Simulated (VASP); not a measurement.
# ScB2 (P6/mmm) in VASP: further runs, part 2 of 2

VASP 6.6.1. The steps go on from the part before.

## Step 3: Electric field gradients, PBEsol (zz strain of +2 %)

INCAR

```
SYSTEM = ScB2
ALGO     = Normal         ! electronic algorithm
EDIFF    = 1E-8           ! SCF threshold, eV
ENCUT    = 420            ! plane-wave cutoff, eV
GGA      = PS             ! functional
GGA_COMPAT= .False.      
ISIF     = 2              ! what is computed and relaxed
ISMEAR   = -1             ! smearing method
LASPH    = .True.         ! aspherical terms in the spheres
LCHARG   = .False.        ! write CHGCAR
LEFG     = .True.       
LREAL    = .False.        ! projectors in reciprocal space
LWAVE    = .False.        ! write WAVECAR
NBANDS   = 16             ! bands
NELM     = 120            ! most SCF steps
PREC     = Accurate       ! precision mode
SIGMA    = 0.03           ! smearing width, eV
```

KPOINTS

```
k-points
0
Gamma
  12 12 9
  0 0 0
```

POSCAR

```
ScB2
1.0
    3.1499999905      0.0000000000      0.0000000000
   -1.5749999953      2.7279800137      0.0000000000
    0.0000000000      0.0000000000      3.5904000000
Sc B
1 2
Direct
    0.0000000000      0.0000000000      0.0000000000
    0.3333333333      0.6666666667      0.5000000000
    0.6666666667      0.3333333333      0.5000000000
```

Potentials or basis: VASP PAW PBE potentials, release 64 (Sc_sv, B).

The run is started by

```console
$ cat potpaw_PBE.64/Sc_sv/POTCAR potpaw_PBE.64/B/POTCAR > POTCAR
$ mpirun -np 1 vasp_std > vasp.out
```

OUTCAR:

```text
SYSTEM = ScB2
   EDIFF = 1E-8
   ENCUT = 420
   GGA = PS
   ISIF = 2
   ISMEAR = -1
   LASPH = .True.
   LREAL = .False.
   NELM = 120
   PREC = Accurate

 ion  position               nearest neighbor table
   1  0.000  0.000  0.000-   2 2.56   3 2.56   2 2.56   3 2.56   3 2.56   3 2.56   2 2.56   2 2.56
                             3 2.56   3 2.56   2 2.56   2 2.56
   2  0.333  0.667  0.500-   3 1.82   3 1.82   3 1.82   1 2.56   1 2.56   1 2.56   1 2.56   1 2.56
                             1 2.56
   3  0.667  0.333  0.500-   2 1.82   2 1.82   2 1.82   1 2.56   1 2.56   1 2.56   1 2.56   1 2.56
                             1 2.56

  LATTYP: Found a hexagonal cell.
 ALAT       =     3.1499999905
 C/A-ratio  =     1.1398095272

  Lattice vectors:

 A1 = (   3.1499999905,   0.0000000000,   0.0000000000)
 A2 = (  -1.5749999953,   2.7279800137,   0.0000000000)
 A3 = (   0.0000000000,   0.0000000000,   3.5904000000)

Analysis of symmetry for initial positions (statically):
=====================================================================
 Subroutine PRICEL returns:
 Original cell was already a primitive cell.

 Routine SETGRP: Setting up the symmetry group for a
 hexagonal supercell.

 Subroutine GETGRP returns: Found 24 space group operations
 (whereof 24 operations were pure point group operations)
 out of a pool of 24 trial point group operations.

The static configuration has the point symmetry D_6h.

Analysis of symmetry for dynamics (positions and initial velocities):
=====================================================================
 Subroutine PRICEL returns:
 Original cell was already a primitive cell.

 Routine SETGRP: Setting up the symmetry group for a
 hexagonal supercell.

 Subroutine GETGRP returns: Found 24 space group operations
 (whereof 24 operations were pure point group operations)
 out of a pool of 24 trial point group operations.

The dynamic configuration has the point symmetry D_6h.

 Subroutine INISYM returns: Found 24 space group operations
 (whereof 24 operations are pure point group operations),
 and found     1 'primitive' translations

----------------------------------------------------------------------------------------

                                     Primitive cell

  volume of cell :      30.8528

  direct lattice vectors                    reciprocal lattice vectors
     3.149999991  0.000000000  0.000000000     0.317460318  0.183285800  0.000000000
    -1.574999995  2.727980014  0.000000000     0.000000000  0.366571601  0.000000000
     0.000000000  0.000000000  3.590400000     0.000000000  0.000000000  0.278520499

  length of vectors
     3.149999991  3.149999991  3.590400000     0.366571601  0.366571601  0.278520499

[... 89 lines left out ...]
   ISYM   =      2    0-nonsym 1-usesym 2-fastsym
   POTIM  = 0.5000    time-step for ionic-motion
   TEBEG  =    0.0;   TEEND  =   0.0 temperature during run
   PSTRESS=    0.0 pullay stress
   NELECT =      17.0000    total number of electrons
   NUPDOWN=      -1.0000    fix difference up-down
   EMIN   =  10.00;   EMAX   =-10.00  energy-range for DOS
   EFERMI =   0.00;   METHOD = LEGACY
   ISMEAR =    -1;   SIGMA  =   0.03  broadening in eV -4-tet -1-fermi 0-gaus
   EFERMI_NEDOS =   21; number of points for ismear=-14 and -15
   IALGO  =     38    algorithm
   IMIX   =      4    mixing-type and parameters
     AMIX     =   0.40;   BMIX     =  1.00
     AMIX_MAG =   1.60;   BMIX_MAG =  1.00
  volume/ion in A,a.u.               =      10.28        69.40
  Fermi-wavevector in a.u.,A,eV,Ry     =   1.342125  2.536248 24.508166  1.801299
  Thomas-Fermi vector in A             =   2.470304
   LORBIT       =      0    0 simple, 1 ext, 2 COOP (PROOUT), +10 PAW based schemes
   GGA     = PS    functional components
   LHFCALC =     F    Hartree Fock is set to
   AEXX    =    0.0000 exact exchange contribution
   IVDW    =     0    specifies the selected vdW correction
   LEPSILON=     F    determine dielectric tensor
   LRPA    =     F    only Hartree local field effects (RPA)
 non-spin polarized calculation
  energy-cutoff  :      420.00
  volume of cell :       30.85
 maximum number of plane-waves:       618
 NGX is ok and might be reduce to    24
   NGX = 11   NGY = 11   NGZ = 11

 number of electron      17.0000001 magnetization

 Free energy of the ion-electron system (eV)
  ---------------------------------------------------
  ext. energy  EPLUGINS =         0.00000000
  ---------------------------------------------------
  free energy    TOTEN  =       -23.30975293 eV

  energy without entropy =      -23.30821421  energy(sigma->0) =      -23.30898357

 E-fermi :   5.7470     XC(G=0): -11.9072

 val. band max:        5.7170105273   @ k =   0.2500   0.0000   0.0000
 cond. band min:       5.7901828345   @ k =   0.1667   0.1667   0.4444
 fundamental gap:      0.0731723072
 Fermi energy:         5.7469862986

 k-point     1 :       0.0000    0.0000    0.0000
  band No.  band energies     occupation
      1     -42.4076      2.00000
      2     -21.2269      2.00000
      3     -20.9147      2.00000
      4     -20.9147      2.00000
      5      -5.7697      2.00000
      6       4.0133      2.00000
[... 433 lines left out ...]
      3     -21.1738      2.00000
      4     -20.9979      2.00000
      5      -3.8093      2.00000
      6       0.7960      2.00000
[... 8 lines left out ...]
     15      13.1851      0.00000
     16      15.4534      0.00000

 [... further k-points ...]

------------------------ aborting loop because EDIFF is reached ----------------------------------------

  FORCE on cell =-STRESS in cart. coord.  units (eV):
  Direction    XX          YY          ZZ          XY          YZ          ZX
  --------------------------------------------------------------------------------------
  -------------------------------------------------------------------------------------
  Total       -1.0500181     -1.0500181     -2.1594692      0.0000000     -0.0000000     -0.0000000
  in kB      -54.5271508    -54.5271508   -112.1406362      0.0000000     -0.0000000     -0.0000000
  external PRESSURE =     -73.7316460 kB  Pullay stress =       0.0000000 kB

 VOLUME and BASIS-vectors are now :
 -----------------------------------------------------------------------------
  energy-cutoff  :      420.00
  volume of cell :       30.85
      direct lattice vectors                 reciprocal lattice vectors
     3.149999991  0.000000000  0.000000000     0.317460318  0.183285800  0.000000000
    -1.574999995  2.727980014  0.000000000     0.000000000  0.366571601  0.000000000
     0.000000000  0.000000000  3.590400000     0.000000000  0.000000000  0.278520499

 POSITION                                       TOTAL-FORCE (eV/Angst)
 -----------------------------------------------------------------------------------
      0.00000      0.00000      0.00000         0.000000      0.000000      0.000000
     -0.00000      1.81865      1.79520         0.000000      0.000000      0.000000
      1.57500      0.90933      1.79520        -0.000000     -0.000000      0.000000
 -----------------------------------------------------------------------------------
    total drift:                               -0.000000      0.000000      0.000000

  FREE ENERGIE OF THE ION-ELECTRON SYSTEM (eV)
  ---------------------------------------------------
  free  energy   TOTEN  =       -23.3097529324 eV

  energy  without entropy=      -23.3082142149  energy(sigma->0) =      -23.30898357

 Electric field gradients (V/A^2)
---------------------------------------------------------------------
 ion       V_xx      V_yy      V_zz      V_xy      V_xz      V_yz
---------------------------------------------------------------------
   1      -6.285    -6.286    12.571    -0.001    -0.000     0.000
   2      -3.987    -3.987     7.975    -0.000     0.000     0.000
   3      -3.987    -3.987     7.975    -0.000     0.000     0.000
---------------------------------------------------------------------

 Electric field gradients after diagonalization (V/A^2)
 (convention: |V_zz| > |V_xx| > |V_yy|)
----------------------------------------------------------------------
 ion       V_xx      V_yy      V_zz     asymmetry (V_yy - V_xx)/ V_zz
----------------------------------------------------------------------
   1      -6.287    -6.284    12.571       0.000
   2      -3.987    -3.987     7.975       0.000
   3      -3.987    -3.987     7.975       0.000
----------------------------------------------------------------------

           NMR quadrupolar parameters

 Cq : quadrupolar parameter    Cq=e*Q*V_zz/h
 eta: asymmetry parameters     (V_yy - V_xx)/ V_zz
 Q  : nuclear electric quadrupole moment in mb (millibarn)
----------------------------------------------------------------------
 ion       Cq(MHz)       eta       Q (mb)
----------------------------------------------------------------------
   1       0.030       0.000       1.000
   2       0.019       0.000       1.000
   3       0.019       0.000       1.000
----------------------------------------------------------------------
```

It took 35 s on 1 thread of Intel Xeon (Emerald Rapids), shared host; peak memory 0.16 GiB.

Results:

| Quantity | Value |
| --- | --- |
| Free energy | -23.3098 eV |
| Pressure | -7.4 GPa |
| Band gap on the k mesh | zero (an odd number of electrons rules out a gap without spin polarisation) |
| Largest electric field gradient by atom | Sc +12.6; B +8.0 V/Å² |

Stress tensor (GPa, compression positive):
```
 -5.45   0.00   0.00
  0.00  -5.45   0.00
  0.00   0.00 -11.21
```

Levels at points of the mesh, in eV from the Fermi level:
| k point | band 5 | band 6 | band 7 | band 8 | band 9 | band 10 | band 11 | band 12 | band 13 | band 14 |
| --- | --- | --- | --- | --- | --- | --- | --- | --- | --- | --- |
| (0.00, 0.00, 0.00) | -11.52 | -1.73 | -0.75 | -0.75 | -0.53 | 3.99 | 3.99 | 4.63 | 4.63 | 6.59 |
| (0.50, 0.00, 0.00) | -7.61 | -7.47 | -1.97 | -1.83 | -0.42 | 3.31 | 3.52 | 4.97 | 5.13 | 7.06 |

Electric field gradients, principal values (V/Å²):
| atom | least | middle | greatest (by size) |
| --- | --- | --- | --- |
| 1 Sc | -6.284 | -6.287 | 12.571 |
| 2 B | -3.987 | -3.987 | 7.975 |
| 3 B | -3.987 | -3.987 | 7.975 |

Caveat: the cell differs from its parent crystal (zz strain of +2 %); the stress differs along the axes, from -11 to -5 GPa; without QUAD_EFG the Cq values of the log hold for a quadrupole moment of 1 mb, not for the nuclei; the PAW data sets were made with another functional, which shifts forces and pressure a little; an odd number of electrons without spin polarisation forces a metal; a magnetic or distorted state may lie lower.

## Step 4: Electric field gradients, PBEsol (zz strain of -2 %)

INCAR

```
PREC = Accurate
ENCUT = 420
EDIFF = 1E-8
ISMEAR = -1
SIGMA = 0.03
LREAL = False
LASPH = True
NELM = 120
ALGO = Normal
ISIF = 2
LWAVE = False
LCHARG = False
GGA = PS
LEFG = True
NBANDS = 16
GGA_COMPAT = False
```

KPOINTS

```
Automatic mesh
0
Gamma
  12 12 9
```

Changes to POSCAR since step 3:

```diff
@@ -4,3 +4,3 @@
    -1.5749999953      2.7279800137      0.0000000000
-    0.0000000000      0.0000000000      3.5904000000
+    0.0000000000      0.0000000000      3.4496000000
 Sc B
```

Potentials or basis: VASP PAW PBE potentials, release 64 (Sc_sv, B).

The run is started by

```console
$ cat potpaw_PBE.64/Sc_sv/POTCAR potpaw_PBE.64/B/POTCAR > POTCAR
$ mpirun -np 1 vasp_std > vasp.out
```

OUTCAR:

```text
PREC = Accurate
   ENCUT = 420
   EDIFF = 1E-8
   ISMEAR = -1
   LREAL = False
   LASPH = True
   NELM = 120
   ISIF = 2
   GGA = PS

 ion  position               nearest neighbor table
   1  0.000  0.000  0.000-   2 2.51   3 2.51   2 2.51   3 2.51   3 2.51   3 2.51   2 2.51   2 2.51
                             3 2.51   3 2.51   2 2.51   2 2.51
   2  0.333  0.667  0.500-   3 1.82   3 1.82   3 1.82   1 2.51   1 2.51   1 2.51   1 2.51   1 2.51
                             1 2.51
   3  0.667  0.333  0.500-   2 1.82   2 1.82   2 1.82   1 2.51   1 2.51   1 2.51   1 2.51   1 2.51
                             1 2.51

  LATTYP: Found a hexagonal cell.
 ALAT       =     3.1499999905
 C/A-ratio  =     1.0951111144
[... 683 lines left out ...]
 ion       V_xx      V_yy      V_zz      V_xy      V_xz      V_yz
---------------------------------------------------------------------
   1      -6.111    -6.113    12.224    -0.001     0.000     0.000
   2      -3.061    -3.061     6.123    -0.000     0.000    -0.000
   3      -3.061    -3.061     6.123    -0.000     0.000    -0.000
---------------------------------------------------------------------

 Electric field gradients after diagonalization (V/A^2)
 (convention: |V_zz| > |V_xx| > |V_yy|)
----------------------------------------------------------------------
 ion       V_xx      V_yy      V_zz     asymmetry (V_yy - V_xx)/ V_zz
----------------------------------------------------------------------
   1      -6.113    -6.111    12.224       0.000
   2      -3.061    -3.061     6.123       0.000
   3      -3.061    -3.061     6.123       0.000
----------------------------------------------------------------------

           NMR quadrupolar parameters

 Cq : quadrupolar parameter    Cq=e*Q*V_zz/h
 eta: asymmetry parameters     (V_yy - V_xx)/ V_zz
 Q  : nuclear electric quadrupole moment in mb (millibarn)
----------------------------------------------------------------------
 ion       Cq(MHz)       eta       Q (mb)
----------------------------------------------------------------------
   1       0.030       0.000       1.000
   2       0.015       0.000       1.000
   3       0.015       0.000       1.000
----------------------------------------------------------------------
```

stdout:

```text
POSCAR found type information on POSCAR ScB
 POSCAR found :  2 types and       3 ions
 scaLAPACK will be used
 -----------------------------------------------------------------------------
|                                                                             |
|                                                                             |
|     You enforced a specific xc type in the INCAR file but a different       |
|     I HOPE YOU KNOW WHAT YOU ARE DOING!                                     |
|                                                                             |
 -----------------------------------------------------------------------------

 LDA part: xc-table for (Slater+PW92), standard interpolation
 POSCAR, INCAR and KPOINTS ok, starting setup
 FFT: planning ... GRIDC
 FFT: planning ... GRID_SOFT
 FFT: planning ... GRID
 WAVECAR not read
 entering main loop
ion   1

ion   2

ion   3
```

Wall time 36 s (1 thread of Intel Xeon 8481C, shared host); peak memory 0.16 GiB.

Results:

- Free energy: -23.3401 eV
- Pressure: -0.9 GPa
- Band gap on the k mesh: zero (an odd number of electrons rules out a gap without spin polarisation)
- Largest electric field gradient by atom: Sc +12.2; B +6.1 V/Å²

Levels at points of the mesh, in eV from the Fermi level:
| k point | band 6 | band 7 | band 8 | band 9 | band 10 | band 11 | band 12 | band 13 |
| --- | --- | --- | --- | --- | --- | --- | --- | --- |
| (0.00, 0.00, 0.00) | -1.35 | -1.03 | -1.03 | -0.39 | 4.18 | 4.18 | 5.10 | 5.10 |
| (0.50, 0.00, 0.00) | -7.64 | -1.95 | -1.81 | -0.49 | 3.51 | 3.80 | 5.10 | 5.38 |

Electric field gradients, principal values (V/Å²):
```
atom   least  middle  greatest (by size)
1 Sc  -6.111  -6.113              12.224
 2 B  -3.061  -3.061               6.123
 3 B  -3.061  -3.061               6.123
```

Caveat: the cell differs from its parent crystal (zz strain of -2 %); the stress differs along the axes, from -3 to 3 GPa; without QUAD_EFG the Cq values of the log hold for a quadrupole moment of 1 mb, not for the nuclei; the PAW data sets were made with another functional, which shifts forces and pressure a little; an odd number of electrons without spin polarisation forces a metal; a magnetic or distorted state may lie lower.

## Step 5: Overview

```csv
cell,gap on the mesh (eV),pressure (GPa)
"a = 3.150, b = 3.150, c = 3.485 Å, angles 90.0, 90.0, 120.0°, 3 atoms",none,-2.7
"a = 3.150, b = 3.150, c = 3.590 Å, angles 90.0, 90.0, 120.0°, 3 atoms",none,-7.4
"a = 3.150, b = 3.150, c = 3.450 Å, angles 90.0, 90.0, 120.0°, 3 atoms",none,-0.9
```

Alike in all rows: task electric field gradients; level PBEsol; potentials or basis VASP PAW PBE potentials, release 64 (Sc_sv, B); no spin polarisation; k mesh 12 × 12 × 9; cutoff (eV) 420; smearing fermi-dirac 0.03 eV.

Caveats: the PAW data sets were made with another functional, which shifts forces and pressure a little; an odd number of electrons without spin polarisation forces a metal; a magnetic or distorted state may lie lower; the stress differs along the axes, from -11 to -5 GPa (at least some runs); the stress differs along the axes, from -3 to 3 GPa (at least some runs).

Absolute energies hang on the potentials; compare differences alone.

The gap in the log of VASP goes by the Fermi energy; the results here count the filled bands.